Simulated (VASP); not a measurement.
# Cs2KMnF6 (Fm-3m) in VASP: single point with r2SCAN

Aim: the single point of Cs2KMnF6 with r2SCAN.

Program: VASP 6.6.1. These are calculated values, not measurements. Logs are shortened: lines on timing, memory, paths and dates and some standing lists are left out, and cuts for length are marked.

## Step 1: The cell of the first run

The structure is cubic, space group Fm-3m (No. 225). The conventional cell has a = 9.154 Å, b = 9.154 Å, c = 9.154 Å, α = 90.00°, β = 90.00°, γ = 90.00°. Within 2.6 Å of Mn (site symmetry m-3m) lie 6 F at 1.95 Å. K (site symmetry m-3m) has 6 F at 2.63 Å within 3.5 Å. Cs (site symmetry -43m) has 12 F at 3.25 Å and 4 Mn at 3.96 Å and 4 K at 3.96 Å within 4.3 Å. F (site symmetry 4mm) has 1 Mn at 1.95 Å and 1 K at 2.63 Å and 4 F at 2.76 Å within 2.8 Å.

## Step 2: Single point, r2SCAN

POSCAR reads:

```
Cs2KMnF6
1.0
    0.0000000000      4.5769213400      4.5769213400
    4.5769213400      0.0000000000      4.5769213400
    4.5769213400      4.5769213400      0.0000000000
Mn K Cs F
1 1 2 6
Direct
    0.0000000000      0.0000000000      0.0000000000
    0.5000000000      0.5000000000      0.5000000000
    0.2500000000      0.2500000000      0.2500000000
    0.7500000000      0.7500000000      0.7500000000
    0.2130000000      0.2130000000      0.7870000000
    0.7870000000      0.7870000000      0.2130000000
    0.7870000000      0.2130000000      0.2130000000
    0.2130000000      0.7870000000      0.7870000000
    0.2130000000      0.7870000000      0.2130000000
    0.7870000000      0.2130000000      0.7870000000
```

INCAR.step1 reads:

```
SYSTEM = Cs2KMnF6
ALGO = Normal
EDIFF = 1E-4
ENCUT = 520
GGA = PE
ISMEAR = 1
LASPH = .TRUE.
LCHARG = .FALSE.
LREAL = .FALSE.
LWAVE = .TRUE.
NBANDS = 52
NELECT = 84.0
NELM = 60
PREC = Accurate
SIGMA = 0.1151
```

INCAR.step2 reads:

```
SYSTEM = Cs2KMnF6
ALGO = Normal
EDIFF = 1E-6
ENCUT = 520
ISIF = 2
ISMEAR = 1
ISTART = 1
LASPH = .TRUE.
LCHARG = .FALSE.
LMIXTAU = .TRUE.
LREAL = .FALSE.
LWAVE = .FALSE.
METAGGA = R2SCAN
NBANDS = 52
NELECT = 84.0
NELM = 60
PREC = Accurate
SIGMA = 0.1151
```

KPOINTS reads:

```
k-points
0
G
  5 5 5
  0 0 0
```

Potentials or basis: VASP PAW PBE potentials, release 64 (Mn_pv, K_sv, Cs_sv, F).

The run is started by

```bash
$ cat potpaw_PBE.64/Mn_pv/POTCAR potpaw_PBE.64/K_sv/POTCAR potpaw_PBE.64/Cs_sv/POTCAR potpaw_PBE.64/F/POTCAR > POTCAR
$ cp INCAR.step1 INCAR
$ mpirun -np 1 vasp_std > vasp.out
$ cp INCAR.step2 INCAR
$ mpirun -np 1 vasp_std > vasp.out
```

OUTCAR:

```text
SYSTEM = Cs2KMnF6
   EDIFF = 1E-6
   ENCUT = 520
   ISIF = 2
   ISMEAR = 1
   ISTART = 1
   LASPH = .TRUE.
   LREAL = .FALSE.
   METAGGA = R2SCAN
   NELECT = 84.0
   NELM = 60
   PREC = Accurate

 ion  position               nearest neighbor table
   1  0.000  0.000  0.000-   5 1.95   6 1.95   7 1.95   8 1.95   9 1.95  10 1.95
   2  0.500  0.500  0.500-   5 2.63   6 2.63   7 2.63   8 2.63   9 2.63  10 2.63
   3  0.250  0.250  0.250-
   4  0.750  0.750  0.750-
   5  0.213  0.213  0.787-   1 1.95   2 2.63
   6  0.787  0.787  0.213-   1 1.95   2 2.63
   7  0.787  0.213  0.213-   1 1.95   2 2.63
   8  0.213  0.787  0.787-   1 1.95   2 2.63
   9  0.213  0.787  0.213-   1 1.95   2 2.63
  10  0.787  0.213  0.787-   1 1.95   2 2.63

  LATTYP: Found a face centered cubic cell.
 ALAT       =     9.1538426800

  Lattice vectors:

 A1 = (   0.0000000000,   4.5769213400,   4.5769213400)
 A2 = (   4.5769213400,   0.0000000000,   4.5769213400)
 A3 = (   4.5769213400,   4.5769213400,   0.0000000000)

Analysis of symmetry for initial positions (statically):
=====================================================================
 Subroutine PRICEL returns:
 Original cell was already a primitive cell.

 Routine SETGRP: Setting up the symmetry group for a
 face centered cubic supercell.

 Subroutine GETGRP returns: Found 48 space group operations
 (whereof 48 operations were pure point group operations)
 out of a pool of 48 trial point group operations.

The static configuration has the point symmetry O_h .

Analysis of symmetry for dynamics (positions and initial velocities):
=====================================================================
 Subroutine PRICEL returns:
 Original cell was already a primitive cell.

 Routine SETGRP: Setting up the symmetry group for a
 face centered cubic supercell.

 Subroutine GETGRP returns: Found 48 space group operations
 (whereof 48 operations were pure point group operations)
 out of a pool of 48 trial point group operations.

The dynamic configuration has the point symmetry O_h .

 Subroutine INISYM returns: Found 48 space group operations
 (whereof 48 operations are pure point group operations),
 and found     1 'primitive' translations

----------------------------------------------------------------------------------------

                                     Primitive cell

  volume of cell :     191.7566

  direct lattice vectors                    reciprocal lattice vectors
     0.000000000  4.576921340  4.576921340    -0.109243739  0.109243739  0.109243739
     4.576921340  0.000000000  4.576921340     0.109243739 -0.109243739  0.109243739
     4.576921340  4.576921340  0.000000000     0.109243739  0.109243739 -0.109243739

  length of vectors
     6.472744233  6.472744233  6.472744233     0.189215706  0.189215706  0.189215706

  position of ions in fractional coordinates (direct lattice)
     0.000000000  0.000000000  0.000000000
     0.500000000  0.500000000  0.500000000
     0.250000000  0.250000000  0.250000000
     0.750000000  0.750000000  0.750000000
     0.213000000  0.213000000  0.787000000
     0.787000000  0.787000000  0.213000000
     0.787000000  0.213000000  0.213000000
     0.213000000  0.787000000  0.787000000
     0.213000000  0.787000000  0.213000000
     0.787000000  0.213000000  0.787000000

  ion indices of the primitive-cell ions
   primitive index   ion index
                 1           1
                 2           2
                 3           3
                 4           4
                 5           5
                 6           6
                 7           7
                 8           8
                 9           9
                10          10

----------------------------------------------------------------------------------------

 KPOINTS: k-points

Automatic generation of k-mesh.
 Grid dimensions read from file:
 generate k-points for:    5    5    5

 Generating k-lattice:

  Cartesian coordinates                     Fractional coordinates (reciprocal lattice)
    -0.021848748  0.021848748  0.021848748     0.200000000  0.000000000  0.000000000
     0.021848748 -0.021848748  0.021848748     0.000000000  0.200000000  0.000000000
     0.021848748  0.021848748 -0.021848748     0.000000000  0.000000000  0.200000000

  Length of vectors
     0.037843141  0.037843141  0.037843141

  Shift w.r.t. Gamma in fractional coordinates (k-lattice)
     0.000000000  0.000000000  0.000000000

 Subroutine IBZKPT returns following result:
 ===========================================

 Found     10 irreducible k-points:

 Following reciprocal coordinates:
            Coordinates               Weight
  0.000000  0.000000  0.000000      1.000000
  0.200000  0.000000  0.000000      8.000000
  0.400000  0.000000  0.000000      8.000000
  0.200000  0.200000  0.000000      6.000000
  0.400000  0.200000  0.000000     24.000000
 -0.400000  0.200000  0.000000     24.000000
 -0.200000  0.200000  0.000000     12.000000
  0.400000  0.400000  0.000000      6.000000
 -0.400000  0.400000  0.000000     12.000000
 -0.400000  0.400000  0.200000     24.000000
   k-points           NKPTS =     10   k-points in BZ     NKDIM =     10   number of bands    NBANDS=     52
   number of dos      NEDOS =    301   number of ions     NIONS =     10
   total plane-waves  NPLWV = 110592
   dimension x,y,z NGX =    48 NGY =   48 NGZ =   48
   dimension x,y,z NGXF=    96 NGYF=   96 NGZF=   96
   ions per type =               1   1   2   6
   NGX,Y,Z   is equivalent  to a cutoff of  12.33, 12.33, 12.33 a.u.
   NGXF,Y,Z  is equivalent  to a cutoff of  24.66, 24.66, 24.66 a.u.
 SYSTEM =  Cs2KMnF6
   PREC   = accura    normal or accurate (medium, high low for compatibility)
   ISTART =      1    job   : 0-new  1-cont  2-samecut
   ICHARG =      0    charge: 1-file 2-atom 10-const
   ISPIN  =      1    spin polarized calculation?
   LNONCOLLINEAR =      F non collinear calculations
   LSORBIT =      F    spin-orbit coupling
   LASPH  =      T    aspherical Exc in radial PAW
   ENCUT  =  520.0 eV  38.22 Ry    6.18 a.u.  12.04 12.04 12.04*2*pi/ulx,y,z
   NELM   =     60;   NELMIN=  2; NELMDL=  0     # of ELM steps
   EDIFF  = 0.1E-05   stopping-criterion for ELM
   LREAL  =      F    real-space projection
   EDIFFG = 0.1E-04   stopping-criterion for IOM
   NSW    =      0    number of steps for IOM
   IBRION =     -1    ionic relax: 0-MD 1-quasi-New 2-CG
   NFREE  =      0    steps in history (QN), initial steepest desc. (CG)
   ISIF   =      2    stress and relaxation
   ISYM   =      2    0-nonsym 1-usesym 2-fastsym
   POTIM  = 0.5000    time-step for ionic-motion
   TEBEG  =    0.0;   TEEND  =   0.0 temperature during run
   PSTRESS=    0.0 pullay stress
   NELECT =      84.0000    total number of electrons
   NUPDOWN=      -1.0000    fix difference up-down
   EMIN   =  10.00;   EMAX   =-10.00  energy-range for DOS
   EFERMI =   0.00;   METHOD = LEGACY
   ISMEAR =     1;   SIGMA  =   0.12  broadening in eV -4-tet -1-fermi 0-gaus
   EFERMI_NEDOS =   21; number of points for ismear=-14 and -15
   IALGO  =     38    algorithm
   IMIX   =      4    mixing-type and parameters
     AMIX     =   0.40;   BMIX     =  1.00
     AMIX_MAG =   1.60;   BMIX_MAG =  1.00
  volume/ion in A,a.u.               =      19.18       129.40
  Fermi-wavevector in a.u.,A,eV,Ry     =   1.243324  2.349543 21.032644  1.545856
  Thomas-Fermi vector in A             =   2.377640
   LORBIT       =      0    0 simple, 1 ext, 2 COOP (PROOUT), +10 PAW based schemes
   METAGGA = R2SCAN    functional components
   LHFCALC =     F    Hartree Fock is set to
   AEXX    =    0.0000 exact exchange contribution
   IVDW    =     0    specifies the selected vdW correction
   LEPSILON=     F    determine dielectric tensor
   LRPA    =     F    only Hartree local field effects (RPA)
 non-spin polarized calculation
 Methfessel and Paxton  Order N= 1 SIGMA  =   0.12
  energy-cutoff  :      520.00
  volume of cell :      191.76
 maximum number of plane-waves:      5194
   NGX = 25   NGY = 25   NGZ = 25

 number of electron      84.0000027 magnetization

 Free energy of the ion-electron system (eV)
  ---------------------------------------------------
  ext. energy  EPLUGINS =         0.00000000
  ---------------------------------------------------
  free energy    TOTEN  =      -109.50506932 eV

  energy without entropy =     -109.51035513  energy(sigma->0) =     -109.50683126

 E-fermi :   5.5663     XC(G=0):  -9.6015

 val. band max:        5.5365877615   @ k =   0.0000   0.0000   0.0000
 cond. band min:       5.6515543516   @ k =  -0.2000   0.2000   0.0000
 fundamental gap:      0.1149665901
 Fermi energy:         5.5663102668

 k-point     1 :       0.0000    0.0000    0.0000
  band No.  band energies     occupation
      1     -43.2340      2.00000
      2     -43.2336      2.00000
      3     -43.2335      2.00000
      4     -29.9936      2.00000
      5     -22.8600      2.00000
      6     -22.4614      2.00000
[... 44 lines left out ...]
     51       8.0858      0.00000
     52       8.1910      0.00000

 k-point     2 :       0.2000    0.0000    0.0000
  band No.  band energies     occupation
      1     -43.2340      2.00000
      2     -43.2336      2.00000
      3     -43.2335      2.00000
      4     -29.9935      2.00000
      5     -22.8471      2.00000
      6     -22.4673      2.00000
[... 44 lines left out ...]
     51       7.8949      0.00000
     52       8.2451      0.00000

 k-point     3 :       0.4000    0.0000    0.0000
  band No.  band energies     occupation
      1     -43.2340      2.00000
      2     -43.2336      2.00000
      3     -43.2335      2.00000
      4     -29.9933      2.00000
      5     -22.8241      2.00000
      6     -22.4786      2.00000
[... 44 lines left out ...]
     51       7.7163     -0.00000
     52       8.1444      0.00000

 k-point     4 :       0.2000    0.2000    0.0000
  band No.  band energies     occupation
      1     -43.2340      2.00000
      2     -43.2336      2.00000
      3     -43.2335      2.00000
      4     -29.9935      2.00000
      5     -22.8411      2.00000
      6     -22.4630      2.00000
[... 44 lines left out ...]
     51       8.1582      0.00000
     52       8.3194      0.00000

 k-point     5 :       0.4000    0.2000    0.0000
  band No.  band energies     occupation
      1     -43.2340      2.00000
      2     -43.2336      2.00000
      3     -43.2335      2.00000
      4     -29.9933      2.00000
      5     -22.8175      2.00000
      6     -22.4755      2.00000
[... 44 lines left out ...]
     51       7.9378      0.00000
     52       8.2820      0.00000

 k-point     6 :      -0.4000    0.2000    0.0000
  band No.  band energies     occupation
      1     -43.2340      2.00000
      2     -43.2336      2.00000
      3     -43.2335      2.00000
      4     -29.9933      2.00000
      5     -22.8089      2.00000
      6     -22.4805      2.00000
[... 44 lines left out ...]
     51       7.8270     -0.00000
     52       7.8898      0.00000

 k-point     7 :      -0.2000    0.2000    0.0000
  band No.  band energies     occupation
      1     -43.2340      2.00000
      2     -43.2336      2.00000
      3     -43.2335      2.00000
      4     -29.9934      2.00000
      5     -22.8285      2.00000
      6     -22.4678      2.00000
[... 44 lines left out ...]
     51       7.8085     -0.00000
     52       8.3532      0.00000

 k-point     8 :       0.4000    0.4000    0.0000
  band No.  band energies     occupation
      1     -43.2340      2.00000
      2     -43.2336      2.00000
      3     -43.2335      2.00000
      4     -29.9933      2.00000
      5     -22.7969      2.00000
      6     -22.4877      2.00000
[... 44 lines left out ...]
     51       8.1807      0.00000
     52       8.5274      0.00000

 k-point     9 :      -0.4000    0.4000    0.0000
  band No.  band energies     occupation
      1     -43.2340      2.00000
      2     -43.2336      2.00000
      3     -43.2335      2.00000
      4     -29.9933      2.00000
      5     -22.7910      2.00000
      6     -22.4914      2.00000
[... 44 lines left out ...]
     51       8.3527      0.00000
     52       8.3601      0.00000

 k-point    10 :      -0.4000    0.4000    0.2000
  band No.  band energies     occupation
      1     -43.2340      2.00000
      2     -43.2336      2.00000
      3     -43.2335      2.00000
      4     -29.9933      2.00000
      5     -22.7983      2.00000
      6     -22.4806      2.00000
[... 44 lines left out ...]
     51       8.1430      0.00000
     52       8.1728      0.00000

------------------------ aborting loop because EDIFF is reached ----------------------------------------

  FORCE on cell =-STRESS in cart. coord.  units (eV):
  Direction    XX          YY          ZZ          XY          YZ          ZX
  --------------------------------------------------------------------------------------
  -------------------------------------------------------------------------------------
  Total       12.6070999     12.6070999     12.6070999      0.0000000     -0.0000000      0.0000000
  in kB      105.3356635    105.3356635    105.3356635      0.0000000     -0.0000000      0.0000000
  external PRESSURE =     105.3356635 kB  Pullay stress =       0.0000000 kB

 VOLUME and BASIS-vectors are now :
 -----------------------------------------------------------------------------
  energy-cutoff  :      520.00
  volume of cell :      191.76
      direct lattice vectors                 reciprocal lattice vectors
     0.000000000  4.576921340  4.576921340    -0.109243739  0.109243739  0.109243739
     4.576921340  0.000000000  4.576921340     0.109243739 -0.109243739  0.109243739
     4.576921340  4.576921340  0.000000000     0.109243739  0.109243739 -0.109243739

 POSITION                                       TOTAL-FORCE (eV/Angst)
 -----------------------------------------------------------------------------------
      0.00000      0.00000      0.00000         0.000000      0.000000     -0.000000
      4.57692      4.57692      4.57692        -0.000000      0.000000     -0.000000
      2.28846      2.28846      2.28846        -0.000000     -0.000000     -0.000000
      6.86538      6.86538      6.86538         0.000000     -0.000000      0.000000
      4.57692      4.57692      1.94977         0.000000      0.000000      1.751742
      4.57692      4.57692      7.20407         0.000000      0.000000     -1.751742
      1.94977      4.57692      4.57692         1.751742      0.000000      0.000000
      7.20407      4.57692      4.57692        -1.751742      0.000000      0.000000
      4.57692      1.94977      4.57692         0.000000      1.751742      0.000000
      4.57692      7.20407      4.57692         0.000000     -1.751742      0.000000
 -----------------------------------------------------------------------------------
    total drift:                                0.000000      0.000000      0.000000

  FREE ENERGIE OF THE ION-ELECTRON SYSTEM (eV)
  ---------------------------------------------------
  free  energy   TOTEN  =      -109.5050693248 eV

  energy  without entropy=     -109.5103551254  energy(sigma->0) =     -109.50683126
```

It took 5.9 min on 1 thread of Intel Xeon Platinum 8488C (Sapphire Rapids), shared host; peak memory 0.42 GiB.

Results:

- Free energy: -109.5051 eV
- Largest force: 1.752 eV/Å

Forces on the atoms (eV/Å):
```
Mn   0.000  0.000  0.000
K    0.000  0.000  0.000
Cs   0.000  0.000  0.000
Cs   0.000  0.000  0.000
F    0.000  0.000  1.752
F    0.000  0.000 -1.752
F    1.752  0.000  0.000
F   -1.752  0.000  0.000
F    0.000  1.752  0.000
F    0.000 -1.752  0.000
```

Caveat: the cell carries a net charge on a neutralising background, which shifts energy and pressure; the cell is charged against a uniform background, so pressure and absolute levels hang on convention; the PAW data sets were made with another functional, which shifts forces and pressure a little; spin-orbit coupling is left out, which moves the levels of the heavy elements; the run has no spin polarisation; semilocal functionals often make such compounds metallic where correlation or magnetic order opens a gap, which also shifts bond lengths. Spin polarisation is off, so any magnetic state and its effect on volume and gap are missing.
